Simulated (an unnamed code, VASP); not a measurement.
# BP: VASP beside the unnamed code, part 3 of 3

Aim: how closely do two programs agree when they are given the same cell, functional and k mesh? The cell is taken from a series of runs on this material, whose earlier steps may have relaxed, scaled, displaced or heated it; both programs get it as it stands.

VASP 6.6.1 and the unnamed code.

So far: Starting point; the unnamed code: zone-centre phonons, LDA; VASP: zone-centre phonons, LDA.

### 3. VASP: zone-centre phonons, LDA (continued)

Level of this step: LDA; plane waves and PAW (B, P) (VASP).

OUTCAR, selected parts (step 3):

```text
ion  position               nearest neighbor table
   1  0.667  0.333  0.500-   4 1.94   4 1.94   4 1.94   3 1.96
   2  0.333  0.667  0.000-   3 1.94   3 1.94   3 1.94   4 1.96
   3  0.667  0.333  0.875-   2 1.94   2 1.94   2 1.94   1 1.96
   4  0.333  0.667  0.375-   1 1.94   1 1.94   1 1.94   2 1.96

  LATTYP: Found a hexagonal cell.
 ALAT       =     3.1562309026
 C/A-ratio  =     1.6592564160

 Subroutine GETGRP returns: Found 12 space group operations
 (whereof  6 operations were pure point group operations)

The static configuration has the point symmetry C_3v.
 The point group associated with its full space group is C_6v.

 Found     36 irreducible k-points:

   k-points           NKPTS =     36   k-points in BZ     NKDIM =     36   number of bands    NBANDS=     14

   dimension x,y,z NGX =    24 NGY =   24 NGZ =   40
   dimension x,y,z NGXF=    48 NGYF=   48 NGZF=   80

   ENCUT  =  500.0 eV  36.75 Ry    6.06 a.u.   5.75  5.75  9.55*2*pi/ulx,y,z

   NELECT =      16.0000    total number of electrons

 k-points in reciprocal lattice and weights: Automatic mesh
   0.00000000  0.00000000  0.00000000       0.003
   0.11111111  0.00000000  0.00000000       0.019
   0.22222222  0.00000000  0.00000000       0.019
   0.33333333  0.00000000  0.00000000       0.019
   0.44444444  0.00000000  0.00000000       0.019
   0.11111111  0.11111111  0.00000000       0.019
   0.22222222  0.11111111  0.00000000       0.037
   0.33333333  0.11111111  0.00000000       0.037
   0.44444444  0.11111111  0.00000000       0.019
[...]
0.33333333  0.22222222  0.50000000       0.037
   0.33333333  0.33333333  0.50000000       0.006

 average (electrostatic) potential at core
       1 -29.5236       2 -29.5236       3 -81.8830       4 -81.8830

  Total        0.0755894      0.0755894      0.0800981      0.0000000      0.0000000      0.0000000
  in kB        2.6805329      2.6805329      2.8404198      0.0000000      0.0000000      0.0000000
  external PRESSURE =       2.7338285 kB  Pullay stress =       0.0000000 kB

  energy-cutoff  :      500.00
  volume of cell :       45.18
[...]
3.156230903  0.000000000  0.000000000     0.316833600  0.182923964 -0.000000000
    -1.578115451  2.733376142  0.000000000     0.000000000  0.365847929  0.000000000
     0.000000000  0.000000000  5.236996376     0.000000000 -0.000000000  0.190949149

 POSITION                                       TOTAL-FORCE (eV/Angst)
 -----------------------------------------------------------------------------------
      1.57812      0.91113      2.62085        -0.000000      0.000000      0.000454
     -0.00000      1.82225      0.00235         0.000000      0.000000      0.000454
      1.57812      0.91113      4.58002         0.000000     -0.000000     -0.000454
     -0.00000      1.82225      1.96152        -0.000000      0.000000     -0.000454
 -----------------------------------------------------------------------------------
    total drift:                               -0.000000      0.000000      0.000036

 MACROSCOPIC STATIC DIELECTRIC TENSOR (including local field effects in DFT)
 ------------------------------------------------------
           9.162791     0.000000    -0.000000
          -0.000000     9.162791     0.000000
           0.000000     0.000000     9.402198
 ------------------------------------------------------

 PIEZOELECTRIC TENSOR (including local field effects)  for field in x, y, z        (C/m^2)
          XX          YY          ZZ          XY          YZ          ZX
  --------------------------------------------------------------------------------
  x     0.00000     0.00000    -0.00000     0.00000     0.00000    -0.09113
  y     0.00000     0.00000    -0.00000     0.00000    -0.09113     0.00000
  z    -0.04214    -0.04214    -0.01097     0.00000     0.00000     0.00000

 BORN EFFECTIVE CHARGES (including local field effects) (in |e|, cummulative output)
 ---------------------------------------------------------------------------------
 ion    1
    1    -0.64932     0.00000    -0.00000
    2     0.00000    -0.64932     0.00000
    3     0.00000     0.00000    -0.65793
 ion    2
    1    -0.64932     0.00000     0.00000
    2     0.00000    -0.64932     0.00000
    3     0.00000     0.00000    -0.65793
 ion    3
    1     0.64932     0.00000    -0.00000
    2     0.00000     0.64932    -0.00000
    3     0.00000     0.00000     0.65793
 ion    4
    1     0.64932     0.00000     0.00000
    2    -0.00000     0.64932     0.00000
    3     0.00000     0.00000     0.65793

 Eigenvectors and eigenvalues of the dynamical matrix
 ----------------------------------------------------

   1 f  =   24.545424 THz   154.223447 2PiTHz  818.747215 cm-1   101.511671 meV
             X         Y         Z           dx          dy          dz
      1.578115  0.911125  2.620848     0.000001   -0.608795   -0.000000
     -0.000000  1.822251  0.002350     0.000001   -0.608795   -0.000000
      1.578115  0.911125  4.580022    -0.000001    0.359678    0.000000
     -0.000000  1.822251  1.961524    -0.000001    0.359678    0.000000

   2 f  =   24.545424 THz   154.223447 2PiTHz  818.747215 cm-1   101.511671 meV
             X         Y         Z           dx          dy          dz
      1.578115  0.911125  2.620848    -0.608795   -0.000001   -0.000000
     -0.000000  1.822251  0.002350    -0.608795   -0.000001    0.000000
      1.578115  0.911125  4.580022     0.359678    0.000001    0.000000
     -0.000000  1.822251  1.961524     0.359678    0.000001    0.000000

   3 f  =   24.202660 THz   152.069797 2PiTHz  807.313833 cm-1   100.094113 meV
             X         Y         Z           dx          dy          dz
      1.578115  0.911125  2.620848     0.000000    0.000000   -0.608821
     -0.000000  1.822251  0.002350     0.000000    0.000000   -0.608821
      1.578115  0.911125  4.580022    -0.000000   -0.000000    0.359635
     -0.000000  1.822251  1.961524    -0.000000   -0.000000    0.359635

   4 f  =   23.388305 THz   146.953054 2PiTHz  780.149877 cm-1    96.726213 meV
             X         Y         Z           dx          dy          dz
      1.578115  0.911125  2.620848    -0.000000   -0.617292    0.000000
     -0.000000  1.822251  0.002350     0.000000    0.617292   -0.000000
      1.578115  0.911125  4.580022    -0.000000   -0.344891   -0.000000
     -0.000000  1.822251  1.961524     0.000000    0.344891   -0.000000

   5 f  =   23.388305 THz   146.953054 2PiTHz  780.149877 cm-1    96.726213 meV
             X         Y         Z           dx          dy          dz
      1.578115  0.911125  2.620848     0.617292   -0.000000    0.000000
     -0.000000  1.822251  0.002350    -0.617292    0.000000   -0.000000
      1.578115  0.911125  4.580022     0.344891   -0.000000    0.000000
     -0.000000  1.822251  1.961524    -0.344891    0.000000   -0.000000

   6 f  =   23.243481 THz   146.043099 2PiTHz  775.319077 cm-1    96.127271 meV
             X         Y         Z           dx          dy          dz
      1.578115  0.911125  2.620848    -0.000000    0.000000    0.706973
     -0.000000  1.822251  0.002350     0.000000   -0.000000   -0.706973
      1.578115  0.911125  4.580022    -0.000000    0.000000    0.013750
     -0.000000  1.822251  1.961524     0.000000   -0.000000   -0.013750

   7 f  =   15.639543 THz    98.266147 2PiTHz  521.679005 cm-1    64.679924 meV
             X         Y         Z           dx          dy          dz
      1.578115  0.911125  2.620848    -0.000000   -0.000000    0.013750
     -0.000000  1.822251  0.002350     0.000000    0.000000   -0.013750
      1.578115  0.911125  4.580022     0.000000    0.000000   -0.706973
     -0.000000  1.822251  1.961524    -0.000000   -0.000000    0.706973

   8 f  =    6.387591 THz    40.134417 2PiTHz  213.067096 cm-1    26.416941 meV
             X         Y         Z           dx          dy          dz
      1.578115  0.911125  2.620848     0.000020    0.344891   -0.000000
     -0.000000  1.822251  0.002350    -0.000020   -0.344891   -0.000000
      1.578115  0.911125  4.580022    -0.000035   -0.617292   -0.000000
     -0.000000  1.822251  1.961524     0.000035    0.617292   -0.000000

   9 f  =    6.387591 THz    40.134417 2PiTHz  213.067096 cm-1    26.416941 meV
             X         Y         Z           dx          dy          dz
      1.578115  0.911125  2.620848     0.344891   -0.000020    0.000000
     -0.000000  1.822251  0.002350    -0.344891    0.000020    0.000000
      1.578115  0.911125  4.580022    -0.617292    0.000035    0.000000
     -0.000000  1.822251  1.961524     0.617292   -0.000035    0.000000

  10 f/i=    0.000216 THz     0.001358 2PiTHz    0.007209 cm-1     0.000894 meV
             X         Y         Z           dx          dy          dz
      1.578115  0.911125  2.620848    -0.032612   -0.358197    0.000000
     -0.000000  1.822251  0.002350    -0.032612   -0.358197    0.000000
      1.578115  0.911125  4.580022    -0.055199   -0.606288    0.000000
     -0.000000  1.822251  1.961524    -0.055199   -0.606288    0.000000

  11 f/i=    0.000216 THz     0.001358 2PiTHz    0.007209 cm-1     0.000894 meV
             X         Y         Z           dx          dy          dz
      1.578115  0.911125  2.620848    -0.358197    0.032612   -0.000000
     -0.000000  1.822251  0.002350    -0.358197    0.032612   -0.000000
      1.578115  0.911125  4.580022    -0.606288    0.055199   -0.000000
     -0.000000  1.822251  1.961524    -0.606288    0.055199   -0.000000

  12 f/i=    0.001511 THz     0.009492 2PiTHz    0.050391 cm-1     0.006248 meV
             X         Y         Z           dx          dy          dz
      1.578115  0.911125  2.620848    -0.000000    0.000000    0.359635
     -0.000000  1.822251  0.002350    -0.000000    0.000000    0.359635
      1.578115  0.911125  4.580022    -0.000000    0.000000    0.608821
     -0.000000  1.822251  1.961524    -0.000000    0.000000    0.608821

 MACROSCOPIC STATIC DIELECTRIC TENSOR IONIC CONTRIBUTION
 ------------------------------------------------------
           0.170955    -0.000000    -0.000000
          -0.000000     0.170955     0.000000
          -0.000000     0.000000     0.180536
 ------------------------------------------------------

 ELASTIC MODULI CONTR FROM IONIC RELAXATION (kBar)
 Direction    XX          YY          ZZ          XY          YZ          ZX
 --------------------------------------------------------------------------------
 XX        -272.5200     99.1885    142.1139      0.0000     -0.0000      0.0000
 YY          99.1885   -272.5200    142.1139     -0.0000      0.0000     -0.0000
 ZZ         142.1139    142.1139   -233.0374      0.0000      0.0000     -0.0000
 XY           0.0000     -0.0000      0.0000   -185.8543     -0.0000     -0.0000
 YZ          -0.0000      0.0000      0.0000     -0.0000   -129.7726      0.0000
 ZX           0.0000     -0.0000     -0.0000     -0.0000      0.0000   -137.4234
 --------------------------------------------------------------------------------

 PIEZOELECTRIC TENSOR IONIC CONTR  for field in x, y, z        (C/m^2)
          XX          YY          ZZ          XY          YZ          ZX
  --------------------------------------------------------------------------------
  x    -0.00000    -0.00000     0.00000     0.00000    -0.00000     0.14423
  y     0.00000    -0.00000    -0.00000     0.00000     0.14015    -0.00000
  z     0.11770     0.11770    -0.19300     0.00000     0.00000    -0.00000
```

Energies printed during the response cycles are not total energies of the cell.

### 4. Differences

Known differences besides the potentials themselves: the two LDA forms differ slightly; fixed occupations in the unnamed code, narrow Gaussian smearing in VASP; VASP's response is taken on the typed mesh, the unnamed code refines its own for the field response alone; the cutoff is 1034.03 eV in the unnamed code and 500 eV in VASP; VASP's log shows a relativistic correction to its local exchange, the unnamed code's none. Total energies have different zeros and are not compared.

Compared:

```tsv
quantity	unnamed code	VASP	difference
ε∞ xx	8.93	9.16	-2.51 %
ε∞ yy	8.93	9.16	-2.51 %
ε∞ zz	9.55	9.40	+1.58 %
Born charge of B1 (mean of the diagonal) (e)	-0.67	-0.65	-0.01
Born charge of P3 (mean of the diagonal) (e)	0.67	0.65	+0.01
optical mode 1 to 2 (cm⁻¹)	213.9	213.1	+0.38 %
optical mode 3 (cm⁻¹)	519.7	521.7	-0.38 %
optical mode 4 (cm⁻¹)	775.4	775.3	+0.01 %
optical mode 5 to 6 (cm⁻¹)	780.3	780.1	+0.01 %
optical mode 7 (cm⁻¹)	807.7	807.3	+0.05 %
optical mode 8 to 9 (cm⁻¹)	818.0	818.7	-0.09 %
```

Modes are paired by rising frequency, not by their patterns, so a pair may set unlike modes beside each other; they are those without the splitting of longitudinal modes.

### 5. Outcome

```json
{
 "r.m.s. difference of the optical zone-centre modes, each program's sorted by frequency (zone-centre phonons, LDA)": "0.84 cm⁻¹",
 "difference in ε∞ xx (zone-centre phonons, LDA)": "-2.5 %"
}
```

The r.m.s. difference of the optical zone-centre modes, each program's sorted by frequency is 0.84 cm⁻¹ (zone-centre phonons, LDA). Among the rows given in per cent, the largest difference of the zone-centre phonons, LDA pair is in ε∞ xx, -2.5 %. How closely two codes agree says nothing of how well the functional describes the real material.

What the underlying runs cost (LDA, BP, 4 atoms, k-mesh 9×9×4), on shared hosts:

| program | run | cutoff | hardware | wall time |
| --- | --- | --- | --- | --- |
| VASP | DFPT phonons and dielectric response | 500 eV | 1 × NVIDIA H100 80GB HBM3 (shared with other runs) with 1 MPI rank × 3 threads of AMD EPYC 7R13 (Zen 3) | not given |
| unnamed code | DFPT phonons and Raman tensors | 1034 eV | 8 threads of Intel Xeon 6975P-C (Granite Rapids) | 65 s |

[Lines on the potential files, build, host, timing and source positions are cut from VASP's logs without a mark.]

[Logs are printed without paths, hosts, clocks, repeated set-up lines and the standing remarks that a program may print on its own settings, such as how far it seeks lower states.]

[Hosts, paths, dates, database ids (printed as entryN), source tags and the programs' standing remarks are cut or masked in the printed files.]

[VASP runs that did not converge can be left out without a line of their own.]
